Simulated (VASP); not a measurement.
# LiPb (R-3m) in VASP: notebook, part 2 of 2

VASP 6.6.1.

### 4 Single point, PBEsol (strain +0.0100 x Voigt [0, 0, 1, 0, 0, 0])

INCAR

```
SYSTEM = LiPb
  ALGO = Normal
  EDIFF = 1E-6
  ENCUT = 520
  GGA = PS
  ISIF = 2
  ISMEAR = 0
  LASPH = .True.
  LCHARG = .False.
  LREAL = .False.
  LWAVE = .False.
  NBANDS = 16
  NELM = 60
  PREC = Accurate
  SIGMA = 0.15
```

KPOINTS

```
k-points
0
Gamma
  12 12 12
  0 0 0
```

POSCAR

```
LiPb
1.0
    2.4935002839      1.4396230601      2.0832967000
   -2.4935002839      1.4396230601      2.0832967000
    0.0000000000     -2.8792461203      2.0832967000
Li Pb
1 1
Direct
    0.5000000000      0.5000000000      0.5000000000
    0.0000000000      0.0000000000      0.0000000000
```

Potentials or basis: VASP PAW PBE potentials, release 64 (Li_sv, Pb_d).

Started as:

```console
> cat potpaw_PBE.64/Li_sv/POTCAR potpaw_PBE.64/Pb_d/POTCAR > POTCAR
> mpirun -np 1 vasp_std > vasp.out
```

OUTCAR:

```text
SYSTEM = LiPb
   EDIFF = 1E-6
   ENCUT = 520
   GGA = PS
   ISIF = 2
   ISMEAR = 0
   LASPH = .True.
   LREAL = .False.
   NELM = 60
   PREC = Accurate

 ion  position               nearest neighbor table
   1  0.500  0.500  0.500-   2 3.06   2 3.06   2 3.06   2 3.06   2 3.06   2 3.06   2 3.12   2 3.12

   2  0.000  0.000  0.000-   1 3.06   1 3.06   1 3.06   1 3.06   1 3.06   1 3.06   1 3.12   1 3.12

  LATTYP: Found a trigonal (rhomboedric) cell.
 ALAT       =     3.5538969261
 COS(alpha) =     0.0154468090

  Lattice vectors:

 A1 = (   2.4935002839,   1.4396230601,   2.0832967000)
 A2 = (  -2.4935002839,   1.4396230601,   2.0832967000)
 A3 = (   0.0000000000,  -2.8792461203,   2.0832967000)

Analysis of symmetry for initial positions (statically):
=====================================================================
 Subroutine PRICEL returns:
 Original cell was already a primitive cell.

 Routine SETGRP: Setting up the symmetry group for a
 trigonal (rhombohedral) supercell.

 Subroutine GETGRP returns: Found 12 space group operations
 (whereof 12 operations were pure point group operations)
 out of a pool of 12 trial point group operations.

The static configuration has the point symmetry D_3d.

Analysis of symmetry for dynamics (positions and initial velocities):
=====================================================================
 Subroutine PRICEL returns:
 Original cell was already a primitive cell.

 Routine SETGRP: Setting up the symmetry group for a
 trigonal (rhombohedral) supercell.

 Subroutine GETGRP returns: Found 12 space group operations
 (whereof 12 operations were pure point group operations)
 out of a pool of 12 trial point group operations.

The dynamic configuration has the point symmetry D_3d.

 Subroutine INISYM returns: Found 12 space group operations
 (whereof 12 operations are pure point group operations),
 and found     1 'primitive' translations

----------------------------------------------------------------------------------------

                                     Primitive cell

  volume of cell :      44.8705

  direct lattice vectors                    reciprocal lattice vectors
     2.493500284  1.439623060  2.083296700     0.200521333  0.115771045  0.160002813
    -2.493500284  1.439623060  2.083296700    -0.200521333  0.115771045  0.160002813
     0.000000000 -2.879246120  2.083296700     0.000000000 -0.231542091  0.160002813

  length of vectors
     3.553896926  3.553896926  3.553896926     0.281447402  0.281447402  0.281447402

  position of ions in fractional coordinates (direct lattice)
     0.500000000  0.500000000  0.500000000
     0.000000000  0.000000000  0.000000000

  ion indices of the primitive-cell ions
   primitive index   ion index
                 1           1
                 2           2

----------------------------------------------------------------------------------------

 KPOINTS: k-points

Automatic generation of k-mesh.
 Grid dimensions read from file:
 generate k-points for:   12   12   12

 Generating k-lattice:

  Cartesian coordinates                     Fractional coordinates (reciprocal lattice)
     0.016710111  0.009647587  0.013333568     0.083333333  0.000000000  0.000000000
    -0.016710111  0.009647587  0.013333568     0.000000000  0.083333333  0.000000000
     0.000000000 -0.019295174  0.013333568     0.000000000  0.000000000  0.083333333

  Length of vectors
     0.023453950  0.023453950  0.023453950

  Shift w.r.t. Gamma in fractional coordinates (k-lattice)
     0.000000000  0.000000000  0.000000000

 Subroutine IBZKPT returns following result:
 ===========================================

 Found    189 irreducible k-points:

 Following reciprocal coordinates:
            Coordinates               Weight
  0.000000  0.000000  0.000000      1.000000
  0.083333  0.000000 -0.000000      6.000000
  0.166667  0.000000  0.000000      6.000000
  0.250000  0.000000  0.000000      6.000000
  0.333333  0.000000  0.000000      6.000000
  0.416667  0.000000  0.000000      6.000000
[... 16 lines left out ...]
  0.500000  0.166667  0.000000     12.000000
 -0.416667  0.166667 -0.000000     12.000000
 [... further k-points ...]
   k-points           NKPTS =    189   k-points in BZ     NKDIM =    189   number of bands    NBANDS=     16
   number of dos      NEDOS =    301   number of ions     NIONS =      2
   total plane-waves  NPLWV =  21952
   dimension x,y,z NGX =    28 NGY =   28 NGZ =   28
   dimension x,y,z NGXF=    56 NGYF=   56 NGZF=   56
   ions per type =               1   1
   NGX,Y,Z   is equivalent  to a cutoff of  13.10, 13.10, 13.10 a.u.
   NGXF,Y,Z  is equivalent  to a cutoff of  26.20, 26.20, 26.20 a.u.
 SYSTEM =  LiPb
   PREC   = accura    normal or accurate (medium, high low for compatibility)
   ISTART =      0    job   : 0-new  1-cont  2-samecut
   ICHARG =      2    charge: 1-file 2-atom 10-const
   ISPIN  =      1    spin polarized calculation?
   LNONCOLLINEAR =      F non collinear calculations
   LSORBIT =      F    spin-orbit coupling
   LASPH  =      T    aspherical Exc in radial PAW
   ENCUT  =  520.0 eV  38.22 Ry    6.18 a.u.   6.61  6.61  6.61*2*pi/ulx,y,z
   NELM   =     60;   NELMIN=  2; NELMDL= -5     # of ELM steps
   EDIFF  = 0.1E-05   stopping-criterion for ELM
   LREAL  =      F    real-space projection
[... 7 lines left out ...]
   TEBEG  =    0.0;   TEEND  =   0.0 temperature during run
   PSTRESS=    0.0 pullay stress
   NELECT =      17.0000    total number of electrons
   NUPDOWN=      -1.0000    fix difference up-down
   EMIN   =  10.00;   EMAX   =-10.00  energy-range for DOS
   EFERMI =   0.00;   METHOD = LEGACY
   ISMEAR =     0;   SIGMA  =   0.15  broadening in eV -4-tet -1-fermi 0-gaus
   EFERMI_NEDOS =   21; number of points for ismear=-14 and -15
   IALGO  =     38    algorithm
   IMIX   =      4    mixing-type and parameters
     AMIX     =   0.40;   BMIX     =  1.00
     AMIX_MAG =   1.60;   BMIX_MAG =  1.00
  volume/ion in A,a.u.               =      22.44       151.40
  Fermi-wavevector in a.u.,A,eV,Ry     =   1.184598  2.238565 19.092676  1.403272
  Thomas-Fermi vector in A             =   2.320809
   LORBIT       =      0    0 simple, 1 ext, 2 COOP (PROOUT), +10 PAW based schemes
   GGA     = PS    functional components
   LHFCALC =     F    Hartree Fock is set to
   AEXX    =    0.0000 exact exchange contribution
   IVDW    =     0    specifies the selected vdW correction
   LEPSILON=     F    determine dielectric tensor
   LRPA    =     F    only Hartree local field effects (RPA)
 non-spin polarized calculation
 Gauss-broadening in eV      SIGMA  =   0.15
  energy-cutoff  :      520.00
  volume of cell :       44.87
 maximum number of plane-waves:      1231
   NGX = 13   NGY = 13   NGZ = 13

 number of electron      17.0000014 magnetization

 Free energy of the ion-electron system (eV)
  ---------------------------------------------------
  ext. energy  EPLUGINS =         0.00000000
  ---------------------------------------------------
  free energy    TOTEN  =        -6.54273532 eV

  energy without entropy =       -6.53302223  energy(sigma->0) =       -6.53787877

 E-fermi :   5.3203     XC(G=0):  -9.5135

 val. band max:        5.3190947908   @ k =   0.5000   0.2500   0.0000
 cond. band min:       5.3476221008   @ k =   0.4167   0.3333   0.3333
 fundamental gap:      0.0285273100
 Fermi energy:         5.3203327734

 k-point     1 :       0.0000    0.0000    0.0000
  band No.  band energies     occupation
      1     -40.7021      2.00000
      2     -11.4996      2.00000
      3     -11.4996      2.00000
      4     -11.2650      2.00000
      5     -11.2650      2.00000
      6     -11.2614      2.00000
[... 8 lines left out ...]
     15      18.0090      0.00000
     16      18.0090      0.00000
[... 419 lines left out ...]
 k-point    24 :      -0.4167    0.1667   -0.0000
  band No.  band energies     occupation
      1     -40.7006      2.00000
      2     -11.4506      2.00000
      3     -11.3571      2.00000
      4     -11.3308      2.00000
      5     -11.2793      2.00000
      6     -11.2749      2.00000
[... 8 lines left out ...]
     15      16.0855      0.00000
     16      17.1779      0.00000

 [... further k-points ...]

------------------------ aborting loop because EDIFF is reached ----------------------------------------

  FORCE on cell =-STRESS in cart. coord.  units (eV):
  Direction    XX          YY          ZZ          XY          YZ          ZX
  --------------------------------------------------------------------------------------
  -------------------------------------------------------------------------------------
  Total       -0.2549872     -0.2549872     -0.4703593      0.0000000      0.0000000      0.0000000
  in kB       -9.1047587     -9.1047587    -16.7949901      0.0000000      0.0000000      0.0000000
  external PRESSURE =     -11.6681692 kB  Pullay stress =       0.0000000 kB

 VOLUME and BASIS-vectors are now :
 -----------------------------------------------------------------------------
  energy-cutoff  :      520.00
  volume of cell :       44.87
      direct lattice vectors                 reciprocal lattice vectors
     2.493500284  1.439623060  2.083296700     0.200521333  0.115771045  0.160002813
    -2.493500284  1.439623060  2.083296700    -0.200521333  0.115771045  0.160002813
     0.000000000 -2.879246120  2.083296700     0.000000000 -0.231542091  0.160002813

 POSITION                                       TOTAL-FORCE (eV/Angst)
 -----------------------------------------------------------------------------------
      0.00000     -0.00000      3.12495         0.000000      0.000000      0.000000
      0.00000      0.00000      0.00000         0.000000     -0.000000     -0.000000
 -----------------------------------------------------------------------------------
    total drift:                               -0.000000     -0.000000      0.000000

  FREE ENERGIE OF THE ION-ELECTRON SYSTEM (eV)
  ---------------------------------------------------
  free  energy   TOTEN  =        -6.5427353217 eV

  energy  without entropy=       -6.5330222261  energy(sigma->0) =       -6.53787877
```

OSZICAR:

```text
N       E                     dE             d eps       ncg     rms          rms(c)
DAV:   1     0.131996836317E+03    0.13200E+03   -0.77265E+03  6056   0.114E+03
DAV:   2     0.251356436998E+01   -0.12948E+03   -0.12439E+03  6552   0.306E+02
DAV:   3    -0.641600972107E+01   -0.89296E+01   -0.88375E+01 11280   0.726E+01
DAV:   4    -0.659405765268E+01   -0.17805E+00   -0.17747E+00  7432   0.835E+00
DAV:   5    -0.660141079345E+01   -0.73531E-02   -0.73507E-02  9744   0.160E+00    0.124E+00
DAV:   6    -0.655435842533E+01    0.47052E-01   -0.59863E-02  7928   0.372E+00    0.595E-01
DAV:   7    -0.654365870150E+01    0.10700E-01   -0.21297E-02  8560   0.194E+00    0.170E-01
DAV:   8    -0.654273108813E+01    0.92761E-03   -0.15962E-03  9456   0.515E-01    0.196E-02
DAV:   9    -0.654273646320E+01   -0.53751E-05   -0.12140E-04  8296   0.104E-01    0.141E-02
DAV:  10    -0.654273470234E+01    0.17609E-05   -0.46921E-06  9088   0.222E-02    0.486E-03
DAV:  11    -0.654273532166E+01   -0.61931E-06   -0.56414E-07  6080   0.914E-03
   1 F= -.65427353E+01 E0= -.65378788E+01  d E =-.971310E-02
```

stdout:

```text
POSCAR found type information on POSCAR LiPb
 POSCAR found :  2 types and       2 ions
 scaLAPACK will be used
 -----------------------------------------------------------------------------
|                                                                             |
|                                                                             |
|     You enforced a specific xc type in the INCAR file but a different       |
|     I HOPE YOU KNOW WHAT YOU ARE DOING!                                     |
|                                                                             |
 -----------------------------------------------------------------------------

 LDA part: xc-table for (Slater+PW92), standard interpolation
 POSCAR, INCAR and KPOINTS ok, starting setup
 FFT: planning ... GRIDC
 FFT: planning ... GRID_SOFT
 FFT: planning ... GRID
 WAVECAR not read
 entering main loop
```

Wall time 52 s (1 thread of AMD EPYC 9R45 (Zen 5), shared host); peak memory 0.22 GiB.

Results:

| Property | Result |
| --- | --- |
| Free energy | -6.5427 eV |
| Band gap on the k mesh | zero (an odd number of electrons rules out a gap without spin polarisation) |

Levels at points of the mesh, in eV from the Fermi level:
```
           k point  band 5  band 6  band 7  band 8  band 9  band 10  band 11  band 12  band 13  band 14
(0.00, 0.00, 0.00)  -16.59  -16.58  -10.47    2.19    2.19     2.35     5.32     6.39     6.39    12.30
(0.50, 0.00, 0.00)  -16.61  -16.58   -8.98   -3.94    4.46     4.55     5.82     7.21     7.32     8.17
(0.50, 0.50, 0.00)  -16.65  -16.46   -7.34   -2.79   -2.68     2.25     6.28     8.30     8.91     8.92
(0.50, 0.50, 0.50)  -16.46  -16.46   -5.83   -0.72   -0.54    -0.54     2.38     2.56     2.56     6.18
```

Caveat: the cell differs from its parent crystal (strain +0.0100 x Voigt [0, 0, 1, 0, 0, 0]); the cutoff is under 1.25 times the usual one of these potentials, so pressure, stress and relaxed cells hold a basis-set (Pulay) error; the PAW data sets were made with another functional, which shifts forces and pressure a little; spin-orbit coupling is left out, which moves the levels of the heavy elements.

### 5 Overview

```csv
cell,gap on the mesh (eV)
"a = 3.536 Å, angles 89.7°, 2 atoms",none
"a = 3.548 Å, angles 89.3°, 2 atoms",none
"a = 3.554 Å, angles 89.1°, 2 atoms",none
```

Alike in all rows: task single point; level PBEsol; potentials or basis VASP PAW PBE potentials, release 64 (Li_sv, Pb_d); no spin polarisation; k mesh 12 × 12 × 12; cutoff (eV) 520; smearing gaussian 0.15 eV.

Caveats: the cutoff is under 1.25 times the usual one of these potentials, so pressure, stress and relaxed cells hold a basis-set (Pulay) error; the PAW data sets were made with another functional, which shifts forces and pressure a little; spin-orbit coupling is left out, which moves the levels of the heavy elements.

Total energies depend on the potentials used, so only differences within one code and one set of settings carry meaning.
